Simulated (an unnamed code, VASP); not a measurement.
## Cross-check of TaSeS between VASP and the unnamed code

One calculation is typed for both programs; each brings its own data sets. How far apart do they land? Of the first pair: The structure shown is the start of the unnamed-code relaxation below; VASP solves that cell, so the two are compared at the walk's first step.

Method: plane waves, with VASP 6.6.1 beside it; PBE, in the unnamed code.

### Step 1. The starting structure

The cell holds 3 atoms: 1 Ta, 1 Se and 1 S. Its edges and angles: a = 3.484 Å, b = 3.484 Å, c = 30.347 Å, α = 90.0°, β = 90.0°, γ = 60.0°. Vacuum lies along c. The height across the vacuum is the one that the program set for its solve, not the one typed.

Structure file:

```cif
data_structure
_symmetry_space_group_name_H-M 'P 1'
_symmetry_Int_Tables_number 1
_cell_length_a 3.4839
_cell_length_b 3.4839
_cell_length_c 30.3472
_cell_angle_alpha 90.000
_cell_angle_beta 90.000
_cell_angle_gamma 60.000
_cell_volume 318.98
loop_
_atom_site_label
_atom_site_type_symbol
_atom_site_fract_x
_atom_site_fract_y
_atom_site_fract_z
_atom_site_occupancy
Ta1 Ta 0.00000 0.00000 0.31329 1
Se2 Se 0.33333 0.33333 0.37075 1
S3 S 0.33333 0.33333 0.26288 1
```

### Step 2. The unnamed code: relaxation, PBE

The unnamed code runs on its default PAW (the set named soft_2) files.

The two programs are compared at the cell with which this relaxation starts, whose forces are those of its first step.

Input file input.yaml:

```yaml
crystal:
  lattice:
    - [3.48385688, 0.0, 0.0]
    - [1.74192844, 3.01710856, 0.0]
    - [0.0, 0.0, 19.22878453]
  atoms:
    - { symbol: Ta, position: [0.0, 0.0, 0.49443379] }
    - { symbol: Se, position: [0.33333333, 0.33333333, 0.58512253] }
    - { symbol: S, position: [0.33333333, 0.33333333, 0.41487747] }
  periodic: [true, true, false]
kpoints:
  mp_grid: { grid: [9, 9, 1] }
scf:
  occupations: { method: fermi_dirac, width: 0.05 }
hamiltonian:
  xc: pbe
  pseudopotentials: { kind: paw }
output:
  forces: true
  stress: true
relax:
  f_tol: 0.02
  max_steps: 50
  cell: {}
```

Started as:

```
$ dft run input.yaml --threads 4 --pin off --max-ram 8192MiB --backend cpu --events-out ev --progress --plain --runs-dir out
```

Numbers of over 12 decimals in the logs are rounded to 6 here.

The program printed:

```text
Warning: crystal.periodic: the lattice vector that does not repeat stood 0.000° off the slab's normal, 19.229 Å along it as the deck builds it. The run solves the slab on a vector along the normal, 30.347 Å long, with every atom where it was (on the deck's vector they left 15.96 Å outside them, and the widest stretch free of ions among them is 1.74 Å). A fractional position that the run reports is one of the run's ce [...]
crystal.periodic: the lattice vector that does not repeat stood 0.000° off the slab's normal, 19.229 Å along it as the deck builds it. The run solves the slab on a vector along the normal, 30.347 Å long, with every atom where it was (on the deck's vector they left 15.96 Å outside them, and the widest stretch free of ions among them is 1.74 Å). A fractional position that the run reports is one of the run's cell, which [...]
Engine: dft, x86_64-unknown-linux-gnu
Pseudopotentials: kind: paw
Pseudopotential: Ta, paw, valence charge 13, recommended cutoff 420 eV (normal), Ta.paw
Pseudopotential: Se, paw, valence charge 16, recommended cutoff 420 eV (normal), Se.paw
Pseudopotential: S, paw, valence charge 6, recommended cutoff 420 eV (normal), S.paw
Functional definition: PBE
  parameter kappa = 0.804
  parameter beta = 0.066725
  exchange = pbe_x(kappa = kappa, mu = beta*pi^2/3)
  correlation = pbe_c(beta = beta)
Crystal: 3 atoms, lattice volume = 318.985 Å³
Basis set: ecut = 420 eV, 6215 PW (Γ), exchange–correlation on 48×48×432 points (8 copies of the dense FFT grid, shifted against one another)
Bands: 22, of which v1, the nominal top of the filled ones, is band 18 counted from 1 (17 counted from 0)
Symmetry: 6 space group operations
Space group: P3m1 (ITA 156), of the structure as read, at distance tolerance 6.8e-5 Å
k-points: 12 of 81 (time reversal used)
Non-local potential: Ta, projectors of the file, l = 0: 3, l = 1: 2, l = 2: 2, l = 3: 1
Non-local potential: Se, projectors of the file, l = 0: 2, l = 1: 2, l = 2: 3, l = 3: 1
Non-local potential: S, projectors of the file, l = 0: 2, l = 1: 2, l = 2: 2
PAW form: soft (Blöchl's): semilocal exchange-correlation on the pseudo side does not see the compensation charge
PAW one-centre angular grid: Ta, 590 points (default); XC on 64 Gauss nodes
PAW one-centre angular grid: Se, 590 points (default); XC on 64 Gauss nodes
PAW one-centre angular grid: S, 110 points (default); XC on 64 Gauss nodes
Initial density: superposition of atomic densities (neutral atoms: chi_scale 0, normalization atom), corrected by the library's trained network
Initial wavefunctions: pseudopotential atomic-orbital guess
Functional: x = pbe(κ = 0.804, μ = 0.219515), c = pbe(β = 0.066725)
SCF iter   1: F=—  HF=-16306.143630 eV  |F-HF|=—  |Δ(HF+E_count)|=         —  Δρ=2.12e-3  dr2=1.01e-1  ethr=1.77e-3  ⟨swp⟩=13.1  Hψ=1993  notcnv=0
[...]
SCF iter   3: F=—  HF=-16306.206772 eV  |F-HF|=—  |Δ(HF+E_count)|=   1.23e-4  Δρ=4.64e-4  dr2=2.48e-3  ethr=3.43e-5  ⟨swp⟩=2.7  Hψ=450  notcnv=0
SCF iter   4: F=—  HF=-16306.206587 eV  |F-HF|=—  |Δ(HF+E_count)|=   1.86e-4  Δρ=1.80e-4  dr2=2.51e-4  ethr=7.09e-6  ⟨swp⟩=2.8  Hψ=373  notcnv=0
SCF iter   5: F=—  HF=-16306.206587 eV  |F-HF|=—  |Δ(HF+E_count)|=   6.93e-7  Δρ=5.70e-5  dr2=1.92e-5  ethr=7.18e-7  ⟨swp⟩=2.9  Hψ=418  notcnv=0
SCF iter   6: F=—  HF=-16306.206592 eV  |F-HF|=—  |Δ(HF+E_count)|=   4.16e-6  Δρ=2.01e-5  dr2=2.58e-6  ethr=5.49e-8  ⟨swp⟩=3.2  Hψ=486  notcnv=0
SCF iter   7: F=—  HF=-16306.206669 eV  |F-HF|=—  |Δ(HF+E_count)|=   7.76e-5  Δρ=6.23e-6  dr2=1.86e-7  ethr=7.37e-9  ⟨swp⟩=3.4  Hψ=532  notcnv=0
SCF iter   8: F=—  HF=-16306.206669 eV  |F-HF|=—  |Δ(HF+E_count)|=   1.42e-7  Δρ=2.58e-6  dr2=2.76e-8  ethr=5.30e-10  ⟨swp⟩=3.7  Hψ=581  notcnv=0
SCF iter   9: F=—  HF=-16306.206669 eV  |F-HF|=—  |Δ(HF+E_count)|=   7.87e-8  Δρ=9.33e-7  dr2=2.03e-9  ethr=7.89e-11  ⟨swp⟩=2.8  Hψ=430  notcnv=0
SCF iter  10: F=—  HF=-16306.206669 eV  |F-HF|=—  |Δ(HF+E_count)|=   2.57e-8  Δρ=2.31e-7  dr2=1.43e-10  ethr=5.80e-12  ⟨swp⟩=3.1  Hψ=501  notcnv=0
SCF iter  11: F=-16306.206669 eV  HF=-16306.206669 eV  |F-HF|=5.31e-10  |Δ(HF+E_count)|=   4.07e-9  Δρ=3.69e-8  dr2=4.00e-12  ethr=1.00e-12  ⟨swp⟩=10.9  Hψ=1726  notcnv=0
SCF 3 converged in 11 iterations: F = -16306.206669 eV  dr2 = 4.00e-12
relax step   3: F+E_penalty+E_count = -16306.20666947 eV  Δ(F+E_penalty+E_count) = -6.259e-2 eV  max|allowed force component| = 1.761e-1 eV/Å  Δτ_max = 0.0233 Å  P = -1.690 N/m  Ω = 311.618 Å³  energy of the carried Pulay correction = +2.077e-4 eV  fix = [c, alpha, beta]  reactions: c -0.000 N/m  (11 SCF iters, accepted)
[...]
relax step   4: F+E_penalty+E_count = -16306.21546352 eV  Δ(F+E_penalty+E_count) = -8.794e-3 eV  max|allowed force component| = 9.383e-2 eV/Å  Δτ_max = 0.0115 Å  P = +0.553 N/m  Ω = 302.409 Å³  energy of the carried Pulay correction = +4.742e-4 eV  fix = [c, alpha, beta]  reactions: c +0.000 N/m  (7 SCF iters, dr2 threshold 3.00e-7 eV, accepted)
[...]
relax step   5: F+E_penalty+E_count = -16306.21790069 eV  Δ(F+E_penalty+E_count) = -2.437e-3 eV  max|allowed force component| = 1.690e-2 eV/Å  Δτ_max = 0.0116 Å  P = +0.031 N/m  Ω = 305.265 Å³  energy of the carried Pulay correction = +3.907e-4 eV  fix = [c, alpha, beta]  reactions: c +0.000 N/m  (5 SCF iters, dr2 threshold 3.00e-7 eV, accepted)
[...]
relax step   6: F+E_penalty+E_count = -16306.21755769 eV  Δ(F+E_penalty+E_count) = +3.430e-4 eV  max|allowed force component| = 1.697e-2 eV/Å  Δτ_max = 0.0000 Å  P = +0.028 N/m  Ω = 305.265 Å³  fix = [c, alpha, beta]  reactions: c +0.000 N/m  stress off target by 2.77e-2 N/m on what of the cell is left free  SCF on the basis re-selected at this cell (its energy is not comparable with the rows above)  (7 SCF iters)
basis re-selected at this cell: Δ(F+E_penalty+E_count) = +3.430e-4 eV, ΔP = -0.004 N/m vs the last step (what re-selecting the basis moved, of the pressure what is left beyond the Pulay correction that the steps carried, after the strain that the cell walked since its last selection, with what the two solves' SCF thresholds leave and, on support functions, any second-order correction that the steps lacked; it is no m [...]
SCF converged after 7 iterations
Free energy (F): -16306.217558 eV
Harris-Foulkes:  -16306.217558 eV  (|F-HF|=1.98e-10)
Internal energy: -16306.196208 eV  (E = F + TS)
E sigma→0 (E₀):  -16306.206883 eV
Entropy (-TS):   -0.021350 eV (-7.117 meV/atom)
Fermi energy:    -5.602594 eV
--- Per-component energies (eV) ---
  E_band       = -1097.321133
  E_kinetic    = 591.048614
  E_local      = -70242.467640  (includes V_loc(G=0)·N_el)
  E_nonlocal   = -553.293727
  E_hartree    = 34698.056649
  E_xc         = -419.971243
  E_vxc        = -389.879051  (∫ρ·V_xc dr)
  E_paw        = -10908.035478  (= ΣΔE_a)
  E_vpaw       = 101.157599  (= ΣTr[D̂ρ^β])
  E_aug_tail   = -0.000428  (compensation charges beyond the density's cutoff)
  E_ewald      = 30528.467045
  E_smearing   = -0.021350  (= −TS)
  E_closure    = 0.000000  (closes the sum)
  Σ components = -16306.217558   (vs F -16306.217558, Δ=0.00e0)
--- Forces (eV/Å), atoms counted from 1 ---
  atom   1  Ta     0.00000000     0.00000000    -0.00309951
  atom   2  Se     0.00000000     0.00000000     0.01697001
  atom   3  S      0.00000000     0.00000000    -0.01387111
  max |Σ_I F_I| component: 6.10e-7 eV/Å
--- 2D stress c σ (N/m, compression-positive) ---
        0.027720      -0.000000      -0.000000
       -0.000000       0.027720      -0.000000
       -0.000000      -0.000000       0.000000
  P = ½ c Tr σ = 0.0277 N/m
--- Relaxed structure (5 steps of the walk, 4 accepted, 1 SCFs on fresh bases) ---
  F+E_penalty+E_count = -16306.21755769 eV   max|allowed force component| = 1.697e-2 eV/Å   (the final SCF, on the basis selected at the relaxed cell)
  cell:  # Å, volume = 305.2653 Å³
    - [3.408113, -5.606166905546401e-18, 0]
    - [1.704057, 2.951513, 0]
    - [0, 0, 30.347211]
  atoms:
    - { symbol: Ta, position: [-2.4671622539675525e-17, -2.467162253967553e-17, 0.313234] }
    - { symbol: Se, position: [0.333333, 0.333333, 0.370027] }
    - { symbol: S, position: [0.333333, 0.333333, 0.263651] }
```

Run time: 7.4 s. Hardware: 4 threads of Intel Xeon 6975P-C (Granite Rapids), shared host; peak memory 0.76 GiB.

### Step 3. VASP: single point, PBE, start cell, pair 1

The same cell, functional, mesh and smearing now go to VASP, with its own data sets.

Lines of VASP's logs that name or quote its potential files are left out.

Input file INCAR:

```
SYSTEM = TaSeS
PREC = Accurate
ENCUT = 400
EDIFF = 1E-06
NELM = 120
ISMEAR = -1
SIGMA = 0.05
LREAL = .FALSE.
ALGO = Normal
GGA = PE
NBANDS = 17
LASPH = .TRUE.
LORBIT = 11
LWAVE = .FALSE.
LCHARG = .FALSE.
ISIF = 2
LDIPOL = .TRUE.
IDIPOL = 3
DIPOL = 0.5 0.5 0.316
LVHAR = .TRUE.
GGA_COMPAT = .FALSE.
NELMDL = -8
```

Input file POSCAR:

```
TaSeS
1.0
    3.4838570000      0.0000000000      0.0000000000
    1.7419280000      3.0171090000      0.0000000000
    0.0000000000      0.0000000000     30.3472110000
Ta Se S
1 1 1
Direct
    0.0000000000      0.0000000000      0.3132861534
    0.3333332377      0.3333333333      0.3707488968
    0.3333332377      0.3333333333      0.2628771718
```

Input file KPOINTS:

```
Automatic mesh
0
Gamma
9 9 1
0 0 0
```

The projector-augmented-wave data sets are Ta_pv, Se and S (PBE family, release 64).

Started as:

```
$ mpirun -np 1 vasp_std
```

The program printed:

```text
[banner, memory and clock lines left out]
running    1 mpi-ranks, on    1 nodes
 distrk:  each k-point on    1 cores,    1 groups
 distr:  one band on    1 cores,    1 groups

 POSCAR found type information on POSCAR TaSeS
 POSCAR found :  3 types and       3 ions
 LDA part: xc-table for (Slater+PW92), standard interpolation
 POSCAR, INCAR and KPOINTS ok, starting setup
 FFT: planning ... GRIDC
 FFT: planning ... GRID_SOFT
 FFT: planning ... GRID
 WAVECAR not read
 entering main loop
       N       E                     dE             d eps       ncg     rms          rms(c)
DAV:   1     0.118656624554E+03    0.11866E+03   -0.86833E+03   512   0.765E+02
DAV:   2    -0.925830077250E+01   -0.12791E+03   -0.12649E+03   541   0.175E+02
DAV:   3    -0.235686226002E+02   -0.14310E+02   -0.14217E+02   602   0.581E+01
DAV:   4    -0.237639840607E+02   -0.19536E+00   -0.19488E+00   566   0.827E+00
DAV:   5    -0.237686497362E+02   -0.46657E-02   -0.46501E-02   598   0.120E+00
DAV:   6    -0.237688262699E+02   -0.17653E-03   -0.17646E-03   543   0.227E-01
DAV:   7    -0.237688344038E+02   -0.81339E-05   -0.81334E-05   566   0.479E-02
DAV:   8    -0.237688348530E+02   -0.44913E-06   -0.44924E-06   536   0.113E-02    0.150E+01
DAV:   9    -0.223239858887E+02    0.14448E+01   -0.77234E+00   457   0.157E+01    0.739E+00
DAV:  10    -0.222161863979E+02    0.10780E+00   -0.14441E+00   467   0.592E+00    0.295E+00
DAV:  11    -0.221758198264E+02    0.40367E-01   -0.30562E-01   504   0.324E+00    0.794E-01
DAV:  12    -0.221738469740E+02    0.19729E-02   -0.14270E-02   527   0.804E-01    0.287E-01
DAV:  13    -0.221726327396E+02    0.12142E-02   -0.42775E-03   526   0.412E-01    0.105E-01
DAV:  14    -0.221723716614E+02    0.26108E-03   -0.43304E-04   557   0.129E-01    0.719E-02
[...]
DAV:  20    -0.221725833001E+02   -0.63929E-04   -0.19667E-06   424   0.600E-03    0.153E-03
DAV:  21    -0.221726113032E+02   -0.28003E-04   -0.12259E-06   427   0.342E-03    0.201E-03
DAV:  22    -0.221726359686E+02   -0.24665E-04   -0.55477E-07   400   0.291E-03    0.139E-03
DAV:  23    -0.221726381808E+02   -0.22123E-05   -0.26368E-07   427   0.153E-03    0.525E-04
DAV:  24    -0.221726450228E+02   -0.68419E-05   -0.22850E-07   354   0.147E-03    0.365E-04
DAV:  25    -0.221726466550E+02   -0.16323E-05   -0.31989E-08   323   0.622E-04    0.217E-04
DAV:  26    -0.221726481340E+02   -0.14789E-05   -0.27153E-08   320   0.420E-04    0.109E-04
DAV:  27    -0.221726491334E+02   -0.99939E-06   -0.21313E-08   321   0.402E-04
   1 F= -.22172649E+02 E0= -.22161476E+02  d E =-.223472E-01
```

(Continued in part 2 of 2.)

[Lines on the potential files, build, host, timing and source positions are cut from VASP's logs without a mark.]

[Logs are printed without paths, hosts, clocks, repeated set-up lines and the standing remarks that a program may print on its own settings, such as how far it seeks lower states.]

[Hosts, paths, dates, database ids (printed as entryN), source tags and the programs' standing remarks are cut or masked in the printed files.]

[VASP runs that did not converge can be left out without a line of their own.]
